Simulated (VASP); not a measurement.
# SiC2N4 (P1) in VASP: a series of runs, part 2 of 2

VASP 6.6.1.

## (4) Single point, PBEsol

INCAR

```
SYSTEM = SiC2N4
PREC = Accurate ; ENCUT = 520
EDIFF = 1E-7 ; ISMEAR = -1
SIGMA = 0.1034 ; LREAL = Auto
LASPH = .TRUE. ; NELM = 80
ALGO = Normal ; ISIF = 2
LWAVE = .FALSE. ; LCHARG = .FALSE.
GGA = PS ; NBANDS = 84
```

KPOINTS

```
Automatic mesh
0
Gamma
  2 2 2
  0.5 0.5 0.5
```

POSCAR

```
SiC2N4
1.0
   -6.7991207829      6.7991207829      0.0000000000
    0.0000000000      6.7991207829     -6.7991207829
   -6.7991207829      0.0000000000     -6.7991207829
Si C N
4 8 16
Direct
   -0.0239240492      0.0696880545     -0.0234363391
    0.6283548471      0.4617177133      0.4122438164
    0.6945231083      0.8102464533      0.7695169224
    0.3725664804      0.2189969185      0.1588501711
    0.8603810973      0.9453969425      0.3495903479
    0.5405219465      0.3129083992      0.7698801311
    0.3316382474      0.9770390484      0.8638701514
    1.0065627922      0.3100924469      0.2794118623
    0.8356006874      0.4432734902      0.8653289429
    0.4907763234      0.8326567038      0.2911313923
    0.8091511646      0.9362325958      0.9084078217
    0.4747299839      0.3647334088      0.2699946888
    0.8859521977      0.9693313607      0.2008084639
    0.5596995732      0.4130198727      0.6200379629
    0.4828729486      0.9426568088      0.7929074467
    0.1546928689      0.2680659100      0.2542679495
    0.9046419672      0.2932142351      0.9259283959
    0.5278027284      0.6879397571      0.3352522440
    0.7661880361      0.8808627161      0.8497119237
    0.4086663686      0.3048722131      0.2402362088
    0.1725871679      1.0490181345      0.9227348947
    0.8441539257      0.3865187256      0.2950879333
    0.8236166379      0.8902699618      0.4992657298
    0.4917050464      0.2550367989     -0.0729647282
    0.8799472301      1.0172870465      0.9004953281
    0.5382282676      0.3895874312      0.3365557214
    0.7738660142      0.6024841492      0.8063855129
    0.4093860940     -0.0082296670      0.2740165324
```

Potentials or basis: VASP PAW PBE potentials, release 64 (Si, C, N).

Run with:

```bash
$ cat potpaw_PBE.64/Si/POTCAR potpaw_PBE.64/C/POTCAR potpaw_PBE.64/N/POTCAR > POTCAR
$ mpirun -np 1 vasp_std > vasp.out
```

OUTCAR:

```text
SYSTEM = SiC2N4
   PREC = Accurate
   ENCUT = 520
   EDIFF = 1E-7
   ISMEAR = -1
   LREAL = Auto
   LASPH = .TRUE.
   NELM = 80
   ISIF = 2
   GGA = PS

 ion  position               nearest neighbor table
   1  0.976  0.070  0.977-  21 1.62  17 1.77  25 1.78  13 1.79
   2  0.628  0.462  0.412-  14 1.64  22 1.75  18 1.79  26 1.87
   3  0.695  0.810  0.770-  27 1.65  15 1.75  19 1.75  23 2.15
   4  0.373  0.219  0.159-  20 1.62  16 1.72  28 1.82  24 1.86
   5  0.860  0.945  0.350-  23 1.18  13 1.24
   6  0.541  0.313  0.770-  24 1.23  14 1.25
   7  0.332  0.977  0.864-  15 1.20  21 1.27
   8  0.007  0.310  0.279-  16 1.20  22 1.31
   9  0.836  0.443  0.865-  17 1.20  27 1.26
  10  0.491  0.833  0.291-  18 1.14  28 1.29
[... 16 lines left out ...]
  27  0.774  0.602  0.806-   9 1.26   3 1.65
  28  0.409  0.992  0.274-  10 1.29   4 1.82

  LATTYP: Found a face centered cubic cell.
 ALAT       =    13.5982415658

  Lattice vectors:

 A1 = (  -6.7991207829,   6.7991207829,   0.0000000000)
 A2 = (   0.0000000000,   6.7991207829,  -6.7991207829)
 A3 = (  -6.7991207829,   0.0000000000,  -6.7991207829)

[... 222 lines left out ...]

 k-point     1 :       0.2500    0.2500    0.2500
  band No.  band energies     occupation
      1     -20.5702      2.00000
      2     -20.1832      2.00000
      3     -20.0635      2.00000
      4     -19.9501      2.00000
      5     -19.9144      2.00000
      6     -19.8821      2.00000
[... 1253 lines left out ...]
     75       3.2428      0.00000
     76       3.3649      0.00000
 [bands above 76 left out]

------------------------ aborting loop because EDIFF is reached ----------------------------------------

  FORCE on cell =-STRESS in cart. coord.  units (eV):
  Direction    XX          YY          ZZ          XY          YZ          ZX
  --------------------------------------------------------------------------------------
  -------------------------------------------------------------------------------------
  Total      -21.8234603    -22.0130083    -25.5124369     -1.6227998     -3.6683792     -1.8631074
  in kB      -55.6219143    -56.1050193    -65.0240869     -4.1360640     -9.3496755     -4.7485411
  external PRESSURE =     -58.9170068 kB  Pullay stress =       0.0000000 kB

 VOLUME and BASIS-vectors are now :
 -----------------------------------------------------------------------------
  energy-cutoff  :      520.00
  volume of cell :      628.62
      direct lattice vectors                 reciprocal lattice vectors
    -6.799120783  6.799120783  0.000000000    -0.073538920  0.073538920  0.073538920
     0.000000000  6.799120783 -6.799120783     0.073538920  0.073538920 -0.073538920
    -6.799120783  0.000000000 -6.799120783    -0.073538920 -0.073538920 -0.073538920

 POSITION                                       TOTAL-FORCE (eV/Angst)
 -----------------------------------------------------------------------------------
    -13.27623      7.11028     -7.11359         0.797893     -4.180879     -3.381170
     -7.07516      7.41154     -5.94217         3.115469      0.905914      2.693720
     -9.95418     10.23111    -10.74100         0.774380      3.639807      0.543338
     -3.61317      4.02211     -2.56903        -0.862567     -2.527430      3.315590
     -8.22674     12.27770     -8.80477         1.610703     -0.192996      1.639447
     -8.90958      5.80258     -7.36201         0.298727     -0.454438     -2.659235
[... 20 lines left out ...]
    -10.74432      9.35797     -9.57907        -0.870692     -1.330456      0.595427
     -4.64654      9.52663     -8.60624        -0.783697      0.811600      2.418233
 -----------------------------------------------------------------------------------
    total drift:                                0.004504     -0.005103     -0.000434

  FREE ENERGIE OF THE ION-ELECTRON SYSTEM (eV)
  ---------------------------------------------------
  free  energy   TOTEN  =      -237.1839564832 eV

  energy  without entropy=     -237.1839481538  energy(sigma->0) =     -237.18395232
```

OSZICAR:

```text
N       E                     dE             d eps       ncg     rms          rms(c)
DAV:   1     0.911073332175E+03    0.91107E+03   -0.56594E+04  2712   0.128E+03
DAV:   2    -0.132494347720E+03   -0.10436E+04   -0.10099E+04  3604   0.302E+02
DAV:   3    -0.259483054732E+03   -0.12699E+03   -0.12594E+03  3192   0.111E+02
DAV:   4    -0.263119743042E+03   -0.36367E+01   -0.36100E+01  3336   0.214E+01
[... 10 lines left out ...]
DAV:  15    -0.237183955155E+03   -0.21464E-04   -0.63680E-05  3200   0.339E-02    0.132E-02
DAV:  16    -0.237183956542E+03   -0.13870E-05   -0.11282E-05  3312   0.128E-02    0.575E-03
DAV:  17    -0.237183956250E+03    0.29228E-06   -0.32026E-06  2968   0.697E-03    0.258E-03
DAV:  18    -0.237183956417E+03   -0.16739E-06   -0.62822E-07  3160   0.320E-03    0.158E-03
DAV:  19    -0.237183956483E+03   -0.66035E-07   -0.19759E-07  2136   0.198E-03
   1 F= -.23718396E+03 E0= -.23718395E+03  d E =-.832941E-05
```

stdout:

```text
POSCAR found type information on POSCAR SiC N
 POSCAR found :  3 types and      28 ions
 scaLAPACK will be used
 -----------------------------------------------------------------------------
|                                                                             |
|                                                                             |
|     You enforced a specific xc type in the INCAR file but a different       |
|     I HOPE YOU KNOW WHAT YOU ARE DOING!                                     |
|                                                                             |
 -----------------------------------------------------------------------------

 LDA part: xc-table for (Slater+PW92), standard interpolation
 POSCAR, INCAR and KPOINTS ok, starting setup
 FFT: planning ... GRIDC
 FFT: planning ... GRID_SOFT
 FFT: planning ... GRID
 WAVECAR not read
 entering main loop
```

Wall time 58 min (1 thread of Oxide Virtual Turin-like, shared host); peak memory 1 GiB.

Results:

```yaml
Free_energy: -237.1840 eV
Pressure: -5.9 GPa
Largest_force: 11.255 eV/Å
Band_gap_on_the_k_mesh: 2.62 eV (least direct gap 2.65 eV)
```

Forces in eV/Å, atoms in the order of the input:
```
Si   0.798 -4.181 -3.381
Si   3.115  0.906  2.694
Si   0.774  3.640  0.543
Si  -0.863 -2.527  3.316
C    1.611 -0.193  1.639
C    0.299 -0.454 -2.659
C    2.509 -1.505 -2.876
C    4.887 -2.070 -3.805
C    0.771  1.091 -1.296
C    5.761  5.642 -7.852
C    1.683  1.335  2.180
C   -3.002  0.184 -1.188
N    1.492  2.549  1.269
N   -1.951 -1.479  0.046
N   -1.662  0.333  1.778
N    0.473  0.606  0.994
N    0.943 -0.699  0.396
N   -5.239 -4.960  5.946
N    0.023 -1.303 -0.032
N   -0.480  2.191 -0.955
N   -3.223  2.543  4.228
N   -3.519  1.174  1.154
N   -3.355 -3.004 -3.992
N    0.377 -0.190 -0.179
N   -1.596  0.752 -0.955
N    1.028  0.139 -0.024
N   -0.871 -1.330  0.595
N   -0.784  0.812  2.418
```

Stress tensor (GPa, compression positive):
```
-5.56 -0.41 -0.47
-0.41 -5.61 -0.93
-0.47 -0.93 -6.50
```

Levels at points of the mesh, in eV from the valence-band top:
```
           k point  band 60  band 61  band 62  band 63  band 64  band 65  band 66  band 67  band 68  band 69
(0.25, 0.25, 0.25)    -0.89    -0.57    -0.33    -0.13     0.00     2.71     2.90     3.22     3.40     3.65
```

Caveat: the cell stands under tension; the atoms stand as in a frame of molecular dynamics; the PAW data sets were made with another functional, which shifts forces and pressure a little; a shifted mesh leaves out Γ, where band edges can lie.

## (5) The runs side by side

| cell | smearing | gap on the mesh (eV) | pressure (GPa) | largest force (eV/Å) |
| --- | --- | --- | --- | --- |
| a = 9.524 Å, angles 60.0°, 28 atoms, atomic positions A | fermi-dirac 0.0259 eV | 3.90 | -3.6 | 5.16 |
| a = 9.615 Å, angles 60.0°, 28 atoms, atomic positions B | fermi-dirac 0.1034 eV | 2.76 | -7.2 | 10.80 |
| a = 9.615 Å, angles 60.0°, 28 atoms, atomic positions C | fermi-dirac 0.1034 eV | 2.62 | -5.9 | 11.25 |

Alike in all rows: task single point; level PBEsol; potentials or basis VASP PAW PBE potentials, release 64 (Si, C, N); no spin polarisation; k mesh 2 × 2 × 2, shifted; cutoff (eV) 520.

Caveats: the cell stands under tension; the atoms stand as in a frame of molecular dynamics; the PAW data sets were made with another functional, which shifts forces and pressure a little; a shifted mesh leaves out Γ, where band edges can lie.

Total energies depend on the potentials used, so only differences within one code and one set of settings carry meaning.
